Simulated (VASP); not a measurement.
# TiBe7O8 (P3m1) in VASP: further runs

One crystal, TiBe7O8, is run at these levels: PBEsol; tasks: single point.

Program: VASP 6.6.1. These are calculated values, not measurements. Logs are shortened: lines on timing, memory, paths and dates and some standing lists are left out, and cuts for length are marked.

## (1) The crystal as given

Symmetry: P3m1, No. 156, trigonal system. Conventional cell: a = 5.397 Å, b = 5.397 Å, c = 4.378 Å, α = 90.00°, β = 90.00°, γ = 120.00°. Ti (site symmetry 3m) is surrounded by 4 O at 1.91 to 1.98 Å. Be (site symmetry m) has 4 O at 1.56 to 1.67 Å as nearest neighbours. Be (site symmetry m) is surrounded by 4 O at 1.56 to 1.65 Å. Around Be (site symmetry 3m) lie 4 O at 1.64 to 1.65 Å. O (site symmetry 3m) has 3 Be at 1.62 Å as nearest neighbours. O (site symmetry m) is surrounded by 4 Be at 1.64 to 1.65 Å. O (site symmetry m) has 3 Be at 1.56 Å as nearest neighbours. O (site symmetry 3m) is surrounded by 4 Be at 1.65 to 1.67 Å.

## (2) Single point, PBEsol, collinear spin, typed start

The input, INCAR:

```
ALGO = Normal
EDIFF = 1E-7
ENCUT = 520
GGA = PS
ISIF = 2
ISMEAR = 0
ISPIN = 2
LASPH = T
LCHARG = T
LELF = T
LMAXMIX = 4
LORBIT = 11
LREAL = Auto
LVHAR = T
LWAVE = F
MAGMOM = 2 0 0 0 0 0 0 0 0 0 0 0 0 0 0 0
NBANDS = 55
NELM = 150
PREC = Accurate
SIGMA = 0.05
```

The input, KPOINTS:

```
k-points
0
Gamma
  4 4 4
```

The input, POSCAR:

```
TiBe7O8
1.0
    5.3966032000      0.0000000000      0.0000000000
   -2.6983016000      4.6735954000      0.0000000000
    0.0000000000      0.0000000000      4.3776000000
Ti Be O
1 7 8
Direct
    0.1666666667      0.3333333333      0.0250078772
    0.1708964507      0.8354482253      0.9909409859
    0.6645517747      0.3291035493      0.9909409859
    0.6645517747      0.8354482253      0.9909409859
    0.3397240829      0.1602759171      0.5051566331
    0.3397240829      0.6794481658      0.5051566331
    0.8205518342      0.1602759171      0.5051566331
    0.8333333333      0.6666666667      0.4914454792
    0.1666666667      0.3333333333      0.4762251074
    0.1636412869      0.8318206435      0.3646772222
    0.6681793565      0.3363587131      0.3646772222
    0.6681793565      0.8318206435      0.3646772222
    0.3565142533      0.1434857467      0.8607297056
    0.3565142533      0.7130285066      0.8607297056
    0.7869714934      0.1434857467      0.8607297056
    0.8333333333      0.6666666667      0.8676078961
```

Potentials or basis: VASP PAW PBE potentials, release 64 (Ti_sv, Be, O).

Run with:

```sh
cat potpaw_PBE.64/Ti_sv/POTCAR potpaw_PBE.64/Be/POTCAR potpaw_PBE.64/O/POTCAR > POTCAR
mpirun -np 1 vasp_std > vasp.out
```

OUTCAR:

```text
EDIFF = 1E-7
   ENCUT = 520
   GGA = PS
   ISIF = 2
   ISMEAR = 0
   ISPIN = 2
   LASPH = T
   LORBIT = 11
   LREAL = Auto
   NELM = 150
   PREC = Accurate

 ion  position               nearest neighbor table
   1  0.167  0.333  0.025-  14 1.91  13 1.91  15 1.91   9 1.98   9 2.40   6 2.65   5 2.65   7 2.65

   2  0.171  0.835  0.991-  13 1.56  14 1.56  10 1.64  16 1.67
   3  0.665  0.329  0.991-  15 1.56  13 1.56  11 1.64  16 1.67
   4  0.665  0.835  0.991-  15 1.56  14 1.56  12 1.64  16 1.67
   5  0.340  0.160  0.505-  13 1.56   9 1.62  10 1.65  11 1.65   1 2.65
   6  0.340  0.679  0.505-  14 1.56   9 1.62  12 1.65  10 1.65   1 2.65
   7  0.821  0.160  0.505-  15 1.56   9 1.62  12 1.65  11 1.65   1 2.65
   8  0.833  0.667  0.491-  11 1.64  12 1.64  10 1.64  16 1.65
   9  0.167  0.333  0.476-   6 1.62   5 1.62   7 1.62   1 1.98   1 2.40
  10  0.164  0.832  0.365-   2 1.64   8 1.64   5 1.65   6 1.65
  11  0.668  0.336  0.365-   3 1.64   8 1.64   5 1.65   7 1.65
  12  0.668  0.832  0.365-   4 1.64   8 1.64   7 1.65   6 1.65
  13  0.357  0.143  0.861-   2 1.56   3 1.56   5 1.56   1 1.91
  14  0.357  0.713  0.861-   2 1.56   4 1.56   6 1.56   1 1.91
  15  0.787  0.143  0.861-   4 1.56   3 1.56   7 1.56   1 1.91
  16  0.833  0.667  0.868-   8 1.65   3 1.67   4 1.67   2 1.67

  LATTYP: Found a hexagonal cell.
 ALAT       =     5.3966032000
 C/A-ratio  =     0.8111769270

  Lattice vectors:

 A1 = (   5.3966032000,   0.0000000000,   0.0000000000)
 A2 = (  -2.6983016000,   4.6735954000,   0.0000000000)
 A3 = (   0.0000000000,   0.0000000000,   4.3776000000)

Analysis of symmetry for initial positions (statically):
=====================================================================
 Subroutine PRICEL returns:
 Original cell was already a primitive cell.

 Routine SETGRP: Setting up the symmetry group for a
 hexagonal supercell.

 Subroutine GETGRP returns: Found  6 space group operations
 (whereof  2 operations were pure point group operations)
 out of a pool of 24 trial point group operations.

The static configuration has the point symmetry C_1h.
 The point group associated with its full space group is C_3v.

Analysis of symmetry for dynamics (positions and initial velocities):
=====================================================================
 Subroutine PRICEL returns:
 Original cell was already a primitive cell.

 Routine SETGRP: Setting up the symmetry group for a
 hexagonal supercell.

 Subroutine GETGRP returns: Found  6 space group operations
 (whereof  2 operations were pure point group operations)
 out of a pool of 24 trial point group operations.

The dynamic configuration has the point symmetry C_1h.
 The point group associated with its full space group is C_3v.

[... 174 lines left out ...]
  free energy    TOTEN  =      -117.51414152 eV

  energy without entropy =     -117.51414152  energy(sigma->0) =     -117.51414152

 E-fermi :  10.5670     XC(G=0): -11.9364

 val. band max:       10.3740677558   @ k =   0.5000   0.0000   0.5000
 cond. band min:      10.7531607897   @ k =   0.0000   0.0000   0.0000
 fundamental gap:      0.3790930339
 Fermi energy:        10.5670453621

 spin component 1

 k-point     1 :       0.0000    0.0000    0.0000
  band No.  band energies     occupation
      1     -47.2391      1.00000
      2     -23.9497      1.00000
      3     -23.9497      1.00000
      4     -23.8999      1.00000
      5     -14.3381      1.00000
      6     -12.5723      1.00000
[... 665 lines left out ...]
     48      15.8412      0.00000
     49      16.6052      0.00000
 Fermi energy:        10.5670453621

 spin component 2

 k-point     1 :       0.0000    0.0000    0.0000
  band No.  band energies     occupation
      1     -45.8367      1.00000
      2     -22.5971      1.00000
      3     -22.5406      1.00000
      4     -22.5406      1.00000
      5     -14.2947      1.00000
      6     -12.5420      1.00000
[... 665 lines left out ...]
     48      16.1634      0.00000
     49      16.8630      0.00000
 [bands above 49 left out]

------------------------ aborting loop because EDIFF is reached ----------------------------------------

  FORCE on cell =-STRESS in cart. coord.  units (eV):
  Direction    XX          YY          ZZ          XY          YZ          ZX
  --------------------------------------------------------------------------------------
  -------------------------------------------------------------------------------------
  Total       18.2937292     18.2937287     15.6509950      0.0000000      0.0000000      0.0000000
  in kB      265.4637060    265.4636986    227.1144995      0.0000000      0.0000000      0.0000000
  external PRESSURE =     252.6806347 kB  Pullay stress =       0.0000000 kB

 VOLUME and BASIS-vectors are now :
 -----------------------------------------------------------------------------
  energy-cutoff  :      520.00
  volume of cell :      110.41
      direct lattice vectors                 reciprocal lattice vectors
     5.396603200  0.000000000  0.000000000     0.185301747  0.106984015  0.000000000
    -2.698301600  4.673595400  0.000000000     0.000000000  0.213968030  0.000000000
     0.000000000  0.000000000  4.377600000     0.000000000  0.000000000  0.228435673

 POSITION                                       TOTAL-FORCE (eV/Angst)
 -----------------------------------------------------------------------------------
      0.00000      1.55787      0.10947        -0.000000      0.000000     -0.043241
     -1.33203      3.90455      4.33794        -0.147169     -0.084968      0.134774
      2.69830      1.53810      4.33794        -0.000000      0.169936      0.134774
      1.33203      3.90455      4.33794         0.147169     -0.084968      0.134774
      1.40088      0.74906      2.21137        -0.040592      0.023436     -0.211370
      0.00000      3.17547      2.21137        -0.000000     -0.046871     -0.211370
[... 8 lines left out ...]
      3.85981      0.67059      3.76793         0.264612      0.152774      0.123618
      2.69830      3.11573      3.79804         0.000000      0.000000     -0.045494
 -----------------------------------------------------------------------------------
    total drift:                                0.000002     -0.000002      0.008493

  FREE ENERGIE OF THE ION-ELECTRON SYSTEM (eV)
  ---------------------------------------------------
  free  energy   TOTEN  =      -117.5141415228 eV

  energy  without entropy=     -117.5141415224  energy(sigma->0) =     -117.51414152

 total charge

# of ion       s       p       d       tot
------------------------------------------
    1        2.193   6.183   2.391  10.767
    2        0.479   0.968   0.000   1.447
    3        0.479   0.968   0.000   1.447
    4        0.479   0.968   0.000   1.447
    5        0.460   0.910   0.000   1.370
    6        0.460   0.910   0.000   1.370
[... 8 lines left out ...]
   15        1.554   3.719   0.000   5.273
   16        1.538   3.631   0.000   5.169
--------------------------------------------------
tot         17.813  42.058   2.391  62.262

 magnetization (x)

# of ion       s       p       d       tot
------------------------------------------
    1        0.011   0.011   1.511   1.533
    2        0.001   0.008   0.000   0.009
    3        0.001   0.008   0.000   0.009
    4        0.001   0.008   0.000   0.009
    5        0.003   0.011   0.000   0.013
    6        0.003   0.011   0.000   0.013
[... 8 lines left out ...]
   15       -0.000   0.011   0.000   0.010
   16        0.001   0.002   0.000   0.003
--------------------------------------------------
tot          0.028   0.120   1.511   1.659
```

It took 3.9 min on 1 thread of Intel Xeon Platinum 8488C (Sapphire Rapids), shared host; peak memory 0.33 GiB.

Results:

```yaml
Free_energy: -117.5141 eV
Pressure: 25.3 GPa
Largest_force: 0.330 eV/Å
Band_gap_on_the_k_mesh: 0.38 eV, indirect (least direct gap 0.51 eV)
Net_moment: 2.00 μB per cell
Site_moments: Ti +1.53; Be +0.01, +0.00; O +0.01, +0.00 μB
Valence_electrons_inside_the_program's_atomic_spheres: Ti 10.77; Be 1.45, 1.37, 1.30; O 5.20, 5.19, 5.27, 5.17
```

Forces in eV/Å, atoms in the order of the input:
```
Ti   0.000  0.000 -0.043
Be  -0.147 -0.085  0.135
Be   0.000  0.170  0.135
Be   0.147 -0.085  0.135
Be  -0.041  0.023 -0.211
Be   0.000 -0.047 -0.211
Be   0.041  0.023 -0.211
Be   0.000  0.000 -0.037
O    0.000  0.000 -0.152
O    0.018  0.010  0.046
O    0.000 -0.021  0.046
O   -0.018  0.010  0.046
O   -0.265  0.153  0.124
O    0.000 -0.306  0.124
O    0.265  0.153  0.124
O    0.000  0.000 -0.045
```

Levels at points of the mesh, in eV from the valence-band top:
Spin up:
```
           k point  band 34  band 35  band 36  band 37  band 38  band 39  band 40  band 41  band 42  band 43
(0.00, 0.00, 0.00)    -6.10    -6.05    -6.05    -0.43    -0.43     0.38     1.03     1.03     1.63     3.94
(0.50, 0.00, 0.00)    -6.58    -6.03    -5.96    -0.46    -0.06     0.70     0.98     1.13     2.78     3.61
(0.00, 0.00, 0.50)    -6.78    -6.08    -6.08    -0.35    -0.35     0.80     0.80     0.93     2.78     3.29
(0.50, 0.00, 0.50)    -6.99    -5.91    -5.87    -0.25     0.00     0.51     1.02     1.50     3.69     4.18
```
Spin down:
```tsv
k point	band 33	band 34	band 35	band 36	band 37	band 38	band 39	band 40
(0.00, 0.00, 0.00)	-6.52	-6.06	-5.96	-5.96	0.85	1.20	1.20	1.64
(0.50, 0.00, 0.00)	-6.56	-6.55	-5.91	-5.86	1.22	1.33	1.48	1.81
(0.00, 0.00, 0.50)	-6.75	-6.75	-5.97	-5.97	1.15	1.15	1.49	1.57
(0.50, 0.00, 0.50)	-7.27	-6.91	-5.82	-5.77	1.08	1.55	1.61	1.86
```

Caveat: so large a pressure means that the cell lies far from this level's equilibrium, or that cutoff or potentials fall short; the potentials were made for another functional, which shifts forces and pressure.

## (3) Single point, PBEsol, collinear spin, typed start

The input, INCAR:

```
SYSTEM = TiBe7O8
ALGO     = Normal         ! electronic algorithm
EDIFF    = 1E-7           ! SCF threshold, eV
ENCUT    = 520            ! plane-wave cutoff, eV
GGA      = PS             ! functional
ISIF     = 2              ! what is computed and relaxed
ISMEAR   = 0              ! smearing method
ISPIN    = 2              ! spin polarisation
LASPH    = .True.         ! aspherical terms in the spheres
LCHARG   = .False.        ! write CHGCAR
LMAXMIX  = 4              ! l up to which the mixer works
LORBIT   = 11             ! projections on sites
LREAL    = Auto         
LWAVE    = .False.        ! write WAVECAR
MAGMOM   = 2 0 0 0 0 0 0 0 0 0 0 0 0 0 0 0 ! initial moments
NBANDS   = 55             ! bands
NELM     = 150            ! most SCF steps
PREC     = Accurate       ! precision mode
SIGMA    = 0.05           ! smearing width, eV
```

The input, KPOINTS:

```
k-points
0
Gamma
  4 4 4
  0 0 0
```

POSCAR is that of step 2.

Potentials or basis: VASP PAW PBE potentials, release 64 (Ti_sv, Be, O).

Run with:

```sh
cat potpaw_PBE.64/Ti_sv/POTCAR potpaw_PBE.64/Be/POTCAR potpaw_PBE.64/O/POTCAR > POTCAR
mpirun -np 1 vasp_std > vasp.out
```

Wall time 3.5 min (1 thread of Intel Xeon Platinum 8488C (Sapphire Rapids), shared host); peak memory 0.33 GiB.

Results (log left out):

```yaml
Free_energy: -117.5141 eV
Pressure: 25.3 GPa
Largest_force: 0.330 eV/Å
Band_gap_on_the_k_mesh: 0.38 eV, indirect (least direct gap 0.51 eV)
Net_moment: 2.00 μB per cell
Site_moments: Ti +1.53; Be +0.01, +0.00; O +0.01, +0.00 μB
Valence_electrons_inside_the_program's_atomic_spheres: Ti 10.77; Be 1.45, 1.37, 1.30; O 5.20, 5.19, 5.27, 5.17
```

Forces in eV/Å, atoms in the order of the input:
```
Ti   0.000  0.000 -0.043
Be  -0.147 -0.085  0.135
Be   0.000  0.170  0.135
Be   0.147 -0.085  0.135
Be  -0.041  0.023 -0.211
Be   0.000 -0.047 -0.211
Be   0.041  0.023 -0.211
Be   0.000  0.000 -0.037
O    0.000  0.000 -0.152
O    0.018  0.010  0.046
O    0.000 -0.021  0.046
O   -0.018  0.010  0.046
O   -0.265  0.153  0.124
O    0.000 -0.306  0.124
O    0.265  0.153  0.124
O    0.000  0.000 -0.045
```

Stress tensor (GPa, compression positive):
```
26.55  0.00  0.00
 0.00 26.55  0.00
 0.00  0.00 22.71
```

Levels at points of the mesh, in eV from the valence-band top:
Spin up:
```
           k point  band 35  band 36  band 37  band 38  band 39  band 40  band 41  band 42
(0.00, 0.00, 0.00)    -6.05    -6.05    -0.43    -0.43     0.38     1.03     1.03     1.63
(0.50, 0.00, 0.00)    -6.03    -5.96    -0.46    -0.06     0.70     0.98     1.13     2.78
(0.00, 0.00, 0.50)    -6.08    -6.08    -0.35    -0.35     0.80     0.80     0.93     2.78
(0.50, 0.00, 0.50)    -5.91    -5.87    -0.25     0.00     0.51     1.02     1.50     3.69
```
Spin down:
```tsv
k point	band 32	band 33	band 34	band 35	band 36	band 37	band 38	band 39	band 40	band 41
(0.00, 0.00, 0.00)	-6.52	-6.52	-6.06	-5.96	-5.96	0.85	1.20	1.20	1.64	1.64
(0.50, 0.00, 0.00)	-6.81	-6.56	-6.55	-5.91	-5.86	1.22	1.33	1.48	1.81	1.88
(0.00, 0.00, 0.50)	-7.21	-6.75	-6.75	-5.97	-5.97	1.15	1.15	1.49	1.57	1.57
(0.50, 0.00, 0.50)	-7.37	-7.27	-6.91	-5.82	-5.77	1.08	1.55	1.61	1.86	2.06
```

Caveat: so large a pressure means that the cell lies far from this level's equilibrium, or that cutoff or potentials fall short; the potentials were made for another functional, which shifts forces and pressure.
